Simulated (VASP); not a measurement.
Cost and result of VASP (PAW) for the lattice constant a of NiAl (CsCl type). Static lattice. The cost counts the five points of the equation of state, all on the same mesh and cut-off. With PBE it took about 60 core-seconds. Times come from single runs on busy shared machines, so they are rough: good to a factor of about 2.

Measured: 2.882 Å at 0 K (as given by H. Levämäki et al., Physical Review B (2014), arXiv:1402.3671; extrapolated to 0 K, zero-point anharmonic expansion removed (Haas, Tran, Blaha 2009)).

```
level     k-mesh  cut-off (eV)  lattice constant a (Å)  error (%)         cost over PBE
------  --------  ------------  ----------------------  ---------  --------------------
LDA     13×13×13           520                   2.834       -1.7  within a factor of 2
PBEsol  13×13×13           520                   2.862       -0.7  within a factor of 2
PBE     13×13×13           520                   2.892       +0.4             reference
r2SCAN  13×13×13           520                   2.862       -0.7         about 5 times
```

Within 1 % of the measurement lie PBEsol, PBE, r2SCAN; PBEsol, PBE stand at the low end of their costs, within a factor of 2 against PBE.

Left out are levels that failed, ran on another kind of processor or have no fit band path; at most nine are shown.

The compound is NiAl in the CsCl type structure.
